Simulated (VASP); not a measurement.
# CrTe2: convergence with the plane-wave cutoff and precision settings

Aim: find what the plane-wave cutoff and precision settings change for CrTe2, and what they cost. The series runs use LDA. The plane-wave cutoff tried: ENCUT = 160; ENCUT = 200; ENCUT = 240; ENCUT = 270; ENCUT = 310; ENCUT = 350; ENCUT = 430; ENCUT = 530. The precision settings tried: PREC = Low; PREC = Medium; PREC = Normal; PREC = Single; PREC = Accurate; LREAL = Auto; ADDGRID = .TRUE.; LASPH = .FALSE.. The start is a computed cell from the Materials Project.

Program: VASP 6.6.1. Level of theory: LDA, spin-polarised from a ferromagnetic start (one magnetic atom a cell); plane waves and PAW (Cr_pv, Te). Results are calculated unless marked as measured.

Report form: the programs' logs are mostly left out.

## 1. The starting structure

Symmetry: P-3m1, No. 164, trigonal system. Conventional cell: a = 3.863 Å, b = 3.863 Å, c = 6.200 Å, α = 90.00°, β = 90.00°, γ = 120.00°. Cr has 6 Te at 2.71 Å nearest. Te has 3 Cr at 2.71 Å nearest. Farther neighbours and most contacts between anions are not listed.

As a file:

```cif
data_structure
_symmetry_space_group_name_H-M 'P 1'
_symmetry_Int_Tables_number 1
_cell_length_a 3.8633
_cell_length_b 3.8633
_cell_length_c 6.1996
_cell_angle_alpha 90.000
_cell_angle_beta 90.000
_cell_angle_gamma 120.000
_cell_volume 80.13
loop_
_atom_site_label
_atom_site_type_symbol
_atom_site_fract_x
_atom_site_fract_y
_atom_site_fract_z
_atom_site_occupancy
Cr1 Cr 0.00000 0.00000 0.50000 1
Te2 Te 0.33333 0.66667 0.25212 1
Te3 Te 0.66667 0.33333 0.74788 1
```

## 2. Plane-wave cutoff: ENCUT = 160

The basis grows with ENCUT, and energy and stress both move with it. LDA, the lowest rung, knows the local density alone.

INCAR

```
SYSTEM = CrTe2
PREC = Accurate
ENCUT = 160
EDIFF = 1E-06
NELM = 100
ISMEAR = -1
SIGMA = 0.05
LREAL = .FALSE.
ALGO = Normal
GGA = CA
NBANDS = 21
ISPIN = 2
MAGMOM = 3 0 0
LASPH = .TRUE.
LMAXMIX = 4
LORBIT = 11
LWAVE = .FALSE.
LCHARG = .FALSE.
KPAR = 4
ISIF = 2
```

POSCAR

```
CrTe2
1.0
    3.8632595901      0.0000000000      0.0000000000
   -1.9316297951      3.3456809465      0.0000000000
    0.0000000000      0.0000000000      6.1995532122
Cr Te
1 2
Direct
    0.0000000000      0.0000000000      0.5000000000
    0.3333333300      0.6666666700      0.2521245300
    0.6666666700      0.3333333300      0.7478754700
```

KPOINTS

```
Automatic mesh
0
Gamma
7 7 4
0 0 0
```

The projector-augmented-wave data sets are Cr_pv and Te (PBE family, release 64).

Started as:

```bash
$ mpirun -np 4 vasp_std
```

Run time: 8.2 s. Hardware: 4 MPI ranks of AMD EPYC 7R43, shared host; peak memory 0.4 GiB; 30 s of CPU time.

The cell holds one magnetic atom, so no antiferromagnetic order fits into it. The k-mesh is coarse for a metal. The PAW data sets were made with PBE, though LDA sets exist; this is a small mismatch.

This step gave:

| Item | Value |
| --- | --- |
| SCF cycles | 16 |
| electrons | 24 |
| bands | 21 |
| irreducible k-points | 28 |
| symmetry operations | 12 |
| free energy (TOTEN) | -11.92 eV |
| energy at zero smearing | -11.91 eV |
| Fermi energy | 5.713 eV |
| pressure | -131.8 GPa |
| moment of the cell, from the last line of the log | 2.538 μB |
| metallic | yes |

Spin moment in the PAW sphere by atom:

```tsv
atom	spin moment in the PAW sphere (μB)
Cr1	2.90
Te2	-0.14
Te3	-0.14
```

The series starts at -3.9706 eV an atom and -131.84 GPa, after 16 cycles in 8.2 s.

## 3. Plane-wave cutoff: ENCUT = 200

Changes to INCAR since step 2:

```diff
@@ -2,3 +2,3 @@
 PREC = Accurate
-ENCUT = 160
+ENCUT = 200
 EDIFF = 1E-06
```

POSCAR is that of step 2.

KPOINTS is that of step 2.

Started as:

```bash
$ mpirun -np 4 vasp_std
```

Run time: 9.2 s. Hardware: 4 MPI ranks; peak memory 0.41 GiB.

Against the run before the energy moves by -1823.72 meV an atom and the pressure by +94.87 GPa, after 16 cycles in 9.2 s.

## 4. Plane-wave cutoff: ENCUT = 240

Changes to INCAR since step 3:

```diff
@@ -2,3 +2,3 @@
 PREC = Accurate
-ENCUT = 200
+ENCUT = 240
 EDIFF = 1E-06
```

POSCAR is that of step 3.

KPOINTS is that of step 3.

Started as:

```bash
$ mpirun -np 4 vasp_std
```

Run time: 13 s. Hardware: 4 MPI ranks; peak memory 0.47 GiB.

Against the run before the energy moves by -269.68 meV an atom and the pressure by +24.65 GPa, after 16 cycles in 13 s.

## 5. Plane-wave cutoff: ENCUT = 270

Changes to INCAR since step 4:

```diff
@@ -2,3 +2,3 @@
 PREC = Accurate
-ENCUT = 240
+ENCUT = 270
 EDIFF = 1E-06
```

POSCAR is that of step 4.

KPOINTS is that of step 4.

Started as:

```bash
$ mpirun -np 4 vasp_std
```

Run time: 23 s. Hardware: 4 MPI ranks; peak memory 0.5 GiB.

Against the run before the energy moves by -30.10 meV an atom and the pressure by +4.96 GPa, after 16 cycles in 23 s.

## 6. Plane-wave cutoff: ENCUT = 310

Changes to INCAR since step 5:

```diff
@@ -2,3 +2,3 @@
 PREC = Accurate
-ENCUT = 270
+ENCUT = 310
 EDIFF = 1E-06
```

POSCAR is that of step 5.

KPOINTS is that of step 5.

Started as:

```bash
$ mpirun -np 4 vasp_std
```

It took 17 s on 4 MPI ranks; peak memory 0.54 GiB; 67 s of CPU time.

Against the run before the energy moves by -7.60 meV an atom and the pressure by +1.38 GPa, after 16 cycles in 17 s.

## 7. Plane-wave cutoff: ENCUT = 350

Changes to INCAR since step 6:

```diff
@@ -2,3 +2,3 @@
 PREC = Accurate
-ENCUT = 310
+ENCUT = 350
 EDIFF = 1E-06
```

POSCAR is that of step 6.

KPOINTS is that of step 6.

Started as:

```bash
$ mpirun -np 4 vasp_std
```

Wall time 19 s (4 MPI ranks); peak memory 0.59 GiB.

Against the run before the energy moves by +1.04 meV an atom and the pressure by -0.06 GPa, after 16 cycles in 19 s.

## 8. Plane-wave cutoff: ENCUT = 430

Changes to INCAR since step 7:

```diff
@@ -2,3 +2,3 @@
 PREC = Accurate
-ENCUT = 350
+ENCUT = 430
 EDIFF = 1E-06
```

POSCAR is that of step 7.

KPOINTS is that of step 7.

Started as:

```bash
$ mpirun -np 4 vasp_std
```

Wall time 37 s (4 MPI ranks); peak memory 0.67 GiB; 2.3 min of CPU time.

Against the run before the energy moves by +3.43 meV an atom and the pressure by -0.04 GPa, after 16 cycles in 37 s.

## 9. Plane-wave cutoff: ENCUT = 530

Changes to INCAR since step 8:

```diff
@@ -2,3 +2,3 @@
 PREC = Accurate
-ENCUT = 430
+ENCUT = 530
 EDIFF = 1E-06
```

POSCAR is that of step 8.

KPOINTS is that of step 8.

Started as:

```bash
$ mpirun -np 4 vasp_std
```

Wall time 53 s (4 MPI ranks); peak memory 0.8 GiB.

Against the run before the energy moves by +0.60 meV an atom and the pressure by +0.13 GPa, after 16 cycles in 53 s.

## 10. The plane-wave cutoff series as a table

This step: convergence of LDA results with the cutoff; plane waves and PAW (VASP 6.6.1).

This step runs nothing: it gathers the runs above.

Differences are taken from the run with ENCUT = 530. Results of the series, by row:

```tsv
setting	status	energy less the reference (meV/atom)	pressure (GPa)	largest force difference (meV/Å)	moment (μB)	SCF cycles	wall time (s)
ENCUT = 160	converged	2126	-131.8	326.8	2.538	16	8.2
ENCUT = 200	converged	302.3	-36.97	28.26	2.466	16	9.2
ENCUT = 240	converged	32.62	-12.33	1.825	2.447	16	13.4
ENCUT = 270	converged	2.525	-7.372	4.014	2.442	16	23
ENCUT = 310	converged	-5.074	-5.994	3.365	2.441	16	17.4
ENCUT = 350	converged	-4.029	-6.058	1.895	2.441	16	19
ENCUT = 430	converged	-0.5961	-6.094	0.082	2.442	16	37
ENCUT = 530	converged	0	-5.959	0	2.442	16	53
```

## 11. Precision settings: PREC = Low

This step: LDA, spin-polarised from a ferromagnetic start (one magnetic atom a cell); plane waves and PAW (Cr_pv, Te) (VASP 6.6.1).

PREC sets the FFT grids, and LREAL, ADDGRID and LASPH trade speed for accuracy.

Changes to INCAR since step 9:

```diff
@@ -1,4 +1,4 @@
 SYSTEM = CrTe2
-PREC = Accurate
-ENCUT = 530
+PREC = Low
+ENCUT = 400
 EDIFF = 1E-06
```

POSCAR is that of step 9.

KPOINTS is that of step 9.

Started as:

```bash
$ mpirun -np 4 vasp_std
```

Run time: 23 s. Hardware: 4 MPI ranks; peak memory 0.48 GiB; 82 s of CPU time.

Numbers from this step:

```
pressure : -6.157 GPa
```

The series starts at -6.0982 eV an atom and -6.16 GPa, after 16 cycles in 23 s.

## 12. Precision settings: PREC = Medium

Changes to INCAR since step 11:

```diff
@@ -1,3 +1,3 @@
 SYSTEM = CrTe2
-PREC = Low
+PREC = Medium
 ENCUT = 400
```

POSCAR is that of step 11.

KPOINTS is that of step 11.

Started as:

```bash
$ mpirun -np 4 vasp_std
```

It took 24 s on 4 MPI ranks; peak memory 0.51 GiB.

Against the first of the series the energy moves by -0.10 meV an atom and the pressure by +0.04 GPa, after 16 cycles in 24 s.

## 13. Precision settings: PREC = Normal

Changes to INCAR since step 12:

```diff
@@ -1,3 +1,3 @@
 SYSTEM = CrTe2
-PREC = Medium
+PREC = Normal
 ENCUT = 400
```

POSCAR is that of step 12.

KPOINTS is that of step 12.

Started as:

```bash
$ mpirun -np 4 vasp_std
```

Run time: 19 s. Hardware: 4 MPI ranks; peak memory 0.54 GiB; 68 s of CPU time.

Against the first of the series the energy moves by +0.02 meV an atom and the pressure by +0.01 GPa, after 16 cycles in 19 s.

## 14. Precision settings: PREC = Single

Changes to INCAR since step 13:

```diff
@@ -1,3 +1,3 @@
 SYSTEM = CrTe2
-PREC = Normal
+PREC = Single
 ENCUT = 400
```

POSCAR is that of step 13.

KPOINTS is that of step 13.

Started as:

```bash
$ mpirun -np 4 vasp_std
```

Elapsed: 30 s, on 4 MPI ranks; peak memory 0.56 GiB; 1.8 min of CPU time.

Against the first of the series the energy moves by -0.27 meV an atom and the pressure by +0.04 GPa, after 16 cycles in 30 s.

## 15. Precision settings: PREC = Accurate

Changes to INCAR since step 14:

```diff
@@ -1,3 +1,3 @@
 SYSTEM = CrTe2
-PREC = Single
+PREC = Accurate
 ENCUT = 400
```

POSCAR is that of step 14.

KPOINTS is that of step 14.

Started as:

```bash
$ mpirun -np 4 vasp_std
```

The job ended after 47 s (4 MPI ranks; peak memory 0.66 GiB; 2.9 min of CPU time).

Against the first of the series the energy moves by +0.02 meV an atom and the pressure by +0.01 GPa, after 16 cycles in 47 s.

## 16. Precision settings: LREAL = Auto

Changes to INCAR since step 15:

```diff
@@ -7,3 +7,3 @@
 SIGMA = 0.05
-LREAL = .FALSE.
+LREAL = Auto
 ALGO = Normal
```

POSCAR is that of step 15.

KPOINTS is that of step 15.

Started as:

```bash
$ mpirun -np 4 vasp_std
```

Wall time 65 s (4 MPI ranks); peak memory 0.62 GiB.

Against PREC = Accurate, on which this run builds, the energy moves by -0.17 meV an atom while the pressure stays within 0.01 GPa, after 16 cycles in 65 s.

## 17. Precision settings: ADDGRID on

Changes to INCAR since step 16:

```diff
@@ -7,3 +7,3 @@
 SIGMA = 0.05
-LREAL = Auto
+LREAL = .FALSE.
 ALGO = Normal
@@ -20 +20,2 @@
 ISIF = 2
+ADDGRID = .TRUE.
```

POSCAR is that of step 16.

KPOINTS is that of step 16.

Started as:

```bash
$ mpirun -np 4 vasp_std
```

Elapsed: 58 s, on 4 MPI ranks; peak memory 0.96 GiB; 3.7 min of CPU time.

Against PREC = Accurate, on which this run builds, the energy moves by -0.01 meV an atom while the pressure stays within 0.01 GPa, after 16 cycles in 58 s.

## 18. Precision settings: LASPH off

Changes to INCAR since step 17:

```diff
@@ -13,3 +13,3 @@
 MAGMOM = 3 0 0
-LASPH = .TRUE.
+LASPH = .FALSE.
 LMAXMIX = 4
@@ -20,2 +20 @@
 ISIF = 2
-ADDGRID = .TRUE.
```

POSCAR is that of step 17.

KPOINTS is that of step 17.

Started as:

```bash
$ mpirun -np 4 vasp_std
```

Run time: 32 s. Hardware: 4 MPI ranks; peak memory 0.67 GiB.

Against PREC = Accurate, on which this run builds, the energy moves by +0.05 meV an atom while the pressure stays within 0.01 GPa, after 16 cycles in 32 s.

## 19. The precision settings series as a table

This step: convergence of LDA results with the precision; plane waves and PAW (VASP 6.6.1).

No new run; the numbers come from the runs before.

Differences are taken from the run with PREC = Normal. Results of the series, by row:

```tsv
setting	status	energy less the reference (meV/atom)	pressure (GPa)	largest force difference (meV/Å)	moment (μB)	SCF cycles	wall time (s)
PREC = Low	converged	-0.0196	-6.157	0.099	2.442	16	23
PREC = Medium	converged	-0.1181	-6.122	0.512	2.442	16	24
PREC = Normal	converged	0	-6.146	0	2.442	16	18.8
PREC = Single	converged	-0.2862	-6.117	0.69	2.442	16	30
PREC = Accurate	converged	0.00419	-6.147	0.112	2.442	16	47
LREAL = Auto	converged	-0.1621	-6.143	0.146	2.442	16	65
ADDGRID = .TRUE.	converged	-0.003087	-6.145	0.066	2.442	16	58
LASPH = .FALSE.	converged	0.05198	-6.147	0.176	2.441	16	32
```

## 20. What came out

```
plane-wave cutoff from which the energy stays within 10 meV/atom of the reference : ENCUT = 270
plane-wave cutoff from which the energy stays within 1 meV/atom of the reference  : ENCUT = 430
plane-wave cutoff from which the pressure stays within 0.2 GPa of the reference   : ENCUT = 310
spread of the pressure over the plane-wave cutoff                                 : 126 GPa
spread of the energy over the plane-wave cutoff                                   : 2131 meV/atom
spread of the pressure over the precision settings                                : 0.0403 GPa
spread of the energy over the precision settings                                  : 0.338 meV/atom
```

From ENCUT = 430 on, the energy stays within 1 meV an atom of the reference, at 70 % of its time. The pressure holds within 0.2 GPa from ENCUT = 310 on. These cutoffs are 0.6 to 2 times the default of the data sets, about 270 eV; at the default the run is off by +2.5 meV an atom, -1.41 GPa, 4.0 meV/Å in forces, and at 1.3 times by -4.0 meV an atom, -0.10 GPa, 1.9 meV/Å in forces. Energy differences between like cells converge faster than these totals. Among the precision settings, PREC = Single moves the energy most against PREC = Accurate (-0.3 meV an atom), and PREC = Single the pressure (+0.03 GPa). The fastest converged run is PREC = Normal, at 19 s against 47 s; on a shared host such times are rough. LREAL = Auto is slower here: projection in real space pays only in large cells. LASPH acts on gradient terms inside the spheres, which LDA lacks, so this test can't show its weight. Differences are taken from the run with ENCUT = 530, which is itself not the exact limit. The runs at ENCUT = 160; ENCUT = 200; ENCUT = 240 are over 30 meV an atom or 2 GPa off and describe the material poorly.

[Lines on the potential files, build, host, timing and source positions are cut from VASP's logs without a mark.]

[Logs are printed without paths, hosts, clocks, repeated set-up lines and the standing remarks that a program may print on its own settings, such as how far it seeks lower states.]

[Hosts, paths, dates, database ids (printed as entryN), source tags and the programs' standing remarks are cut or masked in the printed files.]

[A measured line is paired with the nearest computed mode of its activity, which favours agreement.]

[In band tables of VASP the shares of atoms and orbitals are scaled to a sum of 1 inside the atoms' spheres.]
